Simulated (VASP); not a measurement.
# HfRu in VASP: further runs

The runs below take HfRu through electric field gradients, with PBEsol.

All numbers are computed with VASP 6.6.1; they aren't measurements. Logs are shortened: lines on timing, memory, paths and dates and some standing lists are left out, and cuts for length are marked.

## 1. The cell of the first run

The structure is trigonal, space group R-3m (No. 166). The conventional cell has a = 4.515 Å, b = 4.515 Å, c = 5.698 Å, α = 90.00°, β = 90.00°, γ = 120.00°. Within 3.7 Å of Hf (site symmetry -3m) lie 8 Ru at 2.77 to 2.85 Å and 6 Hf at 3.23 Å. Within 3.7 Å of Ru (site symmetry -3m) lie 8 Hf at 2.77 to 2.85 Å and 6 Ru at 3.23 Å.

## 2. Electric field gradients, PBEsol (equal xy, yz and zx shear strains of +2 %)

Input file INCAR:

```
PREC = Accurate
ENCUT = 400
EDIFF = 1E-8
ISMEAR = -1
SIGMA = 0.08
LREAL = F
LASPH = T
NELM = 120
ALGO = Normal
ISIF = 2
LWAVE = F
LCHARG = F
GGA = PS
LEFG = T
NBANDS = 19
GGA_COMPAT = F
```

Input file KPOINTS:

```
Automatic mesh
0
Gamma
  11 11 11
```

Input file POSCAR:

```
HfRu
1.0
    3.2250000000      0.0322500000      0.0322500000
    0.0322500000      3.2250000000      0.0322500000
    0.0322500000      0.0322500000      3.2250000000
Hf Ru
1 1
Direct
    0.0000000000      0.0000000000      0.0000000000
    0.5000000000      0.5000000000      0.5000000000
```

Potentials or basis: VASP PAW PBE potentials, release 64 (Hf_pv, Ru_pv).

On the command line:

```bash
cat potpaw_PBE.64/Hf_pv/POTCAR potpaw_PBE.64/Ru_pv/POTCAR > POTCAR
mpirun -np 1 vasp_std > vasp.out
```

OUTCAR:

```text
PREC = Accurate
   ENCUT = 400
   EDIFF = 1E-8
   ISMEAR = -1
   LREAL = F
   LASPH = T
   NELM = 120
   ISIF = 2
   GGA = PS

 ion  position               nearest neighbor table
   1  0.000  0.000  0.000-   2 2.77   2 2.77   2 2.77   2 2.77   2 2.77   2 2.77   2 2.85   2 2.85

   2  0.500  0.500  0.500-   1 2.77   1 2.77   1 2.77   1 2.77   1 2.77   1 2.77   1 2.85   1 2.85

  LATTYP: Found a trigonal (rhomboedric) cell.
 ALAT       =     3.2253224839
 COS(alpha) =     0.0200959808

  Lattice vectors:

 A1 = (   3.2250000000,   0.0322500000,   0.0322500000)
 A2 = (   0.0322500000,   3.2250000000,   0.0322500000)
 A3 = (   0.0322500000,   0.0322500000,   3.2250000000)

Analysis of symmetry for initial positions (statically):
=====================================================================
 Subroutine PRICEL returns:
 Original cell was already a primitive cell.

 Routine SETGRP: Setting up the symmetry group for a
 trigonal (rhombohedral) supercell.

 Subroutine GETGRP returns: Found 12 space group operations
 (whereof 12 operations were pure point group operations)
 out of a pool of 12 trial point group operations.

The static configuration has the point symmetry D_3d.

Analysis of symmetry for dynamics (positions and initial velocities):
=====================================================================
 Subroutine PRICEL returns:
 Original cell was already a primitive cell.

 Routine SETGRP: Setting up the symmetry group for a
 trigonal (rhombohedral) supercell.

 Subroutine GETGRP returns: Found 12 space group operations
 (whereof 12 operations were pure point group operations)
 out of a pool of 12 trial point group operations.

The dynamic configuration has the point symmetry D_3d.

 Subroutine INISYM returns: Found 12 space group operations
 (whereof 12 operations are pure point group operations),
 and found     1 'primitive' translations

----------------------------------------------------------------------------------------

                                     Primitive cell

  volume of cell :      33.5320

  direct lattice vectors                    reciprocal lattice vectors
     3.225000000  0.032250000  0.032250000     0.310138933 -0.003070683 -0.003070683
     0.032250000  3.225000000  0.032250000    -0.003070683  0.310138933 -0.003070683
     0.032250000  0.032250000  3.225000000    -0.003070683 -0.003070683  0.310138933

  length of vectors
     3.225322484  3.225322484  3.225322484     0.310169334  0.310169334  0.310169334

  position of ions in fractional coordinates (direct lattice)
     0.000000000  0.000000000  0.000000000
     0.500000000  0.500000000  0.500000000

  ion indices of the primitive-cell ions
   primitive index   ion index
                 1           1
                 2           2

----------------------------------------------------------------------------------------

 KPOINTS: Automatic mesh

Automatic generation of k-mesh.
 Grid dimensions read from file:
 generate k-points for:   11   11   11

 Generating k-lattice:

  Cartesian coordinates                     Fractional coordinates (reciprocal lattice)
     0.028194448 -0.000279153 -0.000279153     0.090909091 -0.000000000  0.000000000
    -0.000279153  0.028194448 -0.000279153    -0.000000000  0.090909091  0.000000000
    -0.000279153 -0.000279153  0.028194448     0.000000000  0.000000000  0.090909091

  Length of vectors
     0.028197212  0.028197212  0.028197212

  Shift w.r.t. Gamma in fractional coordinates (k-lattice)
     0.000000000  0.000000000  0.000000000

 Subroutine IBZKPT returns following result:
 ===========================================

 Found    146 irreducible k-points:

 Following reciprocal coordinates:
            Coordinates               Weight
  0.000000  0.000000  0.000000      1.000000
  0.090909  0.000000  0.000000      6.000000
  0.181818  0.000000  0.000000      6.000000
  0.272727  0.000000  0.000000      6.000000
  0.363636  0.000000  0.000000      6.000000
  0.454545  0.000000  0.000000      6.000000
[... 16 lines left out ...]
 -0.272727  0.181818 -0.000000     12.000000
 -0.181818  0.181818  0.000000      6.000000
 [... further k-points ...]
   k-points           NKPTS =    146   k-points in BZ     NKDIM =    146   number of bands    NBANDS=     19
   number of dos      NEDOS =    301   number of ions     NIONS =      2
   total plane-waves  NPLWV =  13824
   dimension x,y,z NGX =    24 NGY =   24 NGZ =   24
   dimension x,y,z NGXF=    48 NGYF=   48 NGZF=   48
   ions per type =               1   1
   NGX,Y,Z   is equivalent  to a cutoff of  12.37, 12.37, 12.37 a.u.
   NGXF,Y,Z  is equivalent  to a cutoff of  24.74, 24.74, 24.74 a.u.
 SYSTEM =  unknown system
   PREC   = accura    normal or accurate (medium, high low for compatibility)
   ISTART =      0    job   : 0-new  1-cont  2-samecut
   ICHARG =      2    charge: 1-file 2-atom 10-const
   ISPIN  =      1    spin polarized calculation?
   LNONCOLLINEAR =      F non collinear calculations
   LSORBIT =      F    spin-orbit coupling
   LASPH  =      T    aspherical Exc in radial PAW
   ENCUT  =  400.0 eV  29.40 Ry    5.42 a.u.   5.26  5.26  5.26*2*pi/ulx,y,z
   NELM   =    120;   NELMIN=  2; NELMDL= -5     # of ELM steps
   EDIFF  = 0.1E-07   stopping-criterion for ELM
   LREAL  =      F    real-space projection
   EDIFFG = 0.1E-06   stopping-criterion for IOM
   NSW    =      0    number of steps for IOM
   IBRION =     -1    ionic relax: 0-MD 1-quasi-New 2-CG
   NFREE  =      0    steps in history (QN), initial steepest desc. (CG)
   ISIF   =      2    stress and relaxation
   ISYM   =      2    0-nonsym 1-usesym 2-fastsym
   POTIM  = 0.5000    time-step for ionic-motion
   TEBEG  =    0.0;   TEEND  =   0.0 temperature during run
   PSTRESS=    0.0 pullay stress
   NELECT =      24.0000    total number of electrons
   NUPDOWN=      -1.0000    fix difference up-down
   EMIN   =  10.00;   EMAX   =-10.00  energy-range for DOS
   EFERMI =   0.00;   METHOD = LEGACY
   ISMEAR =    -1;   SIGMA  =   0.08  broadening in eV -4-tet -1-fermi 0-gaus
   EFERMI_NEDOS =   21; number of points for ismear=-14 and -15
   IALGO  =     38    algorithm
   IMIX   =      4    mixing-type and parameters
     AMIX     =   0.40;   BMIX     =  1.00
     AMIX_MAG =   1.60;   BMIX_MAG =  1.00
  volume/ion in A,a.u.               =      16.77       113.14
  Fermi-wavevector in a.u.,A,eV,Ry     =   1.464396  2.767308 29.177109  2.144457
  Thomas-Fermi vector in A             =   2.580377
   LORBIT       =      0    0 simple, 1 ext, 2 COOP (PROOUT), +10 PAW based schemes
   GGA     = PS    functional components
   LHFCALC =     F    Hartree Fock is set to
   AEXX    =    0.0000 exact exchange contribution
   IVDW    =     0    specifies the selected vdW correction
   LEPSILON=     F    determine dielectric tensor
   LRPA    =     F    only Hartree local field effects (RPA)
 non-spin polarized calculation
  energy-cutoff  :      400.00
  volume of cell :       33.53
 maximum number of plane-waves:       630
 NGX is ok and might be reduce to    24
   NGX = 11   NGY = 11   NGZ = 11

 number of electron      24.0000007 magnetization

 Free energy of the ion-electron system (eV)
  ---------------------------------------------------
  ext. energy  EPLUGINS =         0.00000000
  ---------------------------------------------------
  free energy    TOTEN  =       -22.23583470 eV

  energy without entropy =      -22.22555640  energy(sigma->0) =      -22.23069555

 E-fermi :   8.4303     XC(G=0): -12.8939

 val. band max:        8.4258806883   @ k =   0.4545   0.0909   0.0909
 cond. band min:       8.4533604173   @ k =  -0.0909   0.4545   0.0909
 fundamental gap:      0.0274797290
 Fermi energy:         8.4303267632

 k-point     1 :       0.0000    0.0000    0.0000
  band No.  band energies     occupation
      1     -34.0909      2.00000
      2     -34.0909      2.00000
      3     -34.0599      2.00000
      4     -21.9241      2.00000
      5     -21.9241      2.00000
      6     -21.9145      2.00000
[... 11 lines left out ...]
     18      16.7757      0.00000
     19      17.0708      0.00000
[... 485 lines left out ...]
 k-point    24 :      -0.1818    0.1818    0.0000
  band No.  band energies     occupation
      1     -34.1078      2.00000
      2     -34.1030      2.00000
      3     -34.0666      2.00000
      4     -22.0557      2.00000
      5     -22.0169      2.00000
      6     -21.9137      2.00000
[... 11 lines left out ...]
     18      16.5128      0.00000
     19      18.2924      0.00000

 [... further k-points ...]

------------------------ aborting loop because EDIFF is reached ----------------------------------------

  FORCE on cell =-STRESS in cart. coord.  units (eV):
  Direction    XX          YY          ZZ          XY          YZ          ZX
  --------------------------------------------------------------------------------------
  -------------------------------------------------------------------------------------
  Total       -0.9072280     -0.9072280     -0.9072280     -0.3044568     -0.3044568     -0.3044568
  in kB      -43.3478233    -43.3478233    -43.3478233    -14.5471022    -14.5471022    -14.5471022
  external PRESSURE =     -43.3478233 kB  Pullay stress =       0.0000000 kB

 VOLUME and BASIS-vectors are now :
 -----------------------------------------------------------------------------
  energy-cutoff  :      400.00
  volume of cell :       33.53
      direct lattice vectors                 reciprocal lattice vectors
     3.225000000  0.032250000  0.032250000     0.310138933 -0.003070683 -0.003070683
     0.032250000  3.225000000  0.032250000    -0.003070683  0.310138933 -0.003070683
     0.032250000  0.032250000  3.225000000    -0.003070683 -0.003070683  0.310138933

 POSITION                                       TOTAL-FORCE (eV/Angst)
 -----------------------------------------------------------------------------------
      0.00000      0.00000      0.00000        -0.000000      0.000000      0.000000
      1.64475      1.64475      1.64475         0.000000     -0.000000     -0.000000
 -----------------------------------------------------------------------------------
    total drift:                                0.000000      0.000000     -0.000000

  FREE ENERGIE OF THE ION-ELECTRON SYSTEM (eV)
  ---------------------------------------------------
  free  energy   TOTEN  =       -22.2358347024 eV

  energy  without entropy=      -22.2255563973  energy(sigma->0) =      -22.23069555

 Electric field gradients (V/A^2)
---------------------------------------------------------------------
 ion       V_xx      V_yy      V_zz      V_xy      V_xz      V_yz
---------------------------------------------------------------------
   1      -0.000    -0.000     0.000     2.552     2.552     2.552
   2      -0.000     0.000    -0.000    -5.272    -5.272    -5.272
---------------------------------------------------------------------

 Electric field gradients after diagonalization (V/A^2)
 (convention: |V_zz| > |V_xx| > |V_yy|)
----------------------------------------------------------------------
 ion       V_xx      V_yy      V_zz     asymmetry (V_yy - V_xx)/ V_zz
----------------------------------------------------------------------
   1      -2.552    -2.552     5.103       0.000
   2       5.272     5.272   -10.543       0.000
----------------------------------------------------------------------

           NMR quadrupolar parameters

 Cq : quadrupolar parameter    Cq=e*Q*V_zz/h
 eta: asymmetry parameters     (V_yy - V_xx)/ V_zz
 Q  : nuclear electric quadrupole moment in mb (millibarn)
----------------------------------------------------------------------
 ion       Cq(MHz)       eta       Q (mb)
----------------------------------------------------------------------
   1       0.012       0.000       1.000
   2      -0.025       0.000       1.000
----------------------------------------------------------------------
```

It took 43 s on 1 thread of Intel Xeon 8481C, shared host; peak memory 0.19 GiB.

Results:

* Free energy: -22.2358 eV
* Pressure: -4.3 GPa
* Band gap on the k mesh: zero (bands 12 and 13 overlap by 1.31 eV)
* Largest electric field gradient by atom: Hf +5.1; Ru -10.5 V/Å²

Electric field gradients, principal values (V/Å²):
| atom | least | middle | greatest (by size) |
| --- | --- | --- | --- |
| 1 Hf | -2.552 | -2.552 | 5.103 |
| 2 Ru | 5.272 | 5.272 | -10.543 |

Caveat: the cell differs from its parent crystal (equal xy, yz and zx shear strains of +2 %); the cell stands under tension; without QUAD_EFG the Cq values of the log hold for a quadrupole moment of 1 mb, not for the nuclei; the PAW data sets were made with another functional, which shifts forces and pressure a little; spin-orbit coupling is left out, which moves the levels of the heavy elements.

[end of part 1 of 3]

The gap in the log of VASP goes by the Fermi energy; the results here count the filled bands.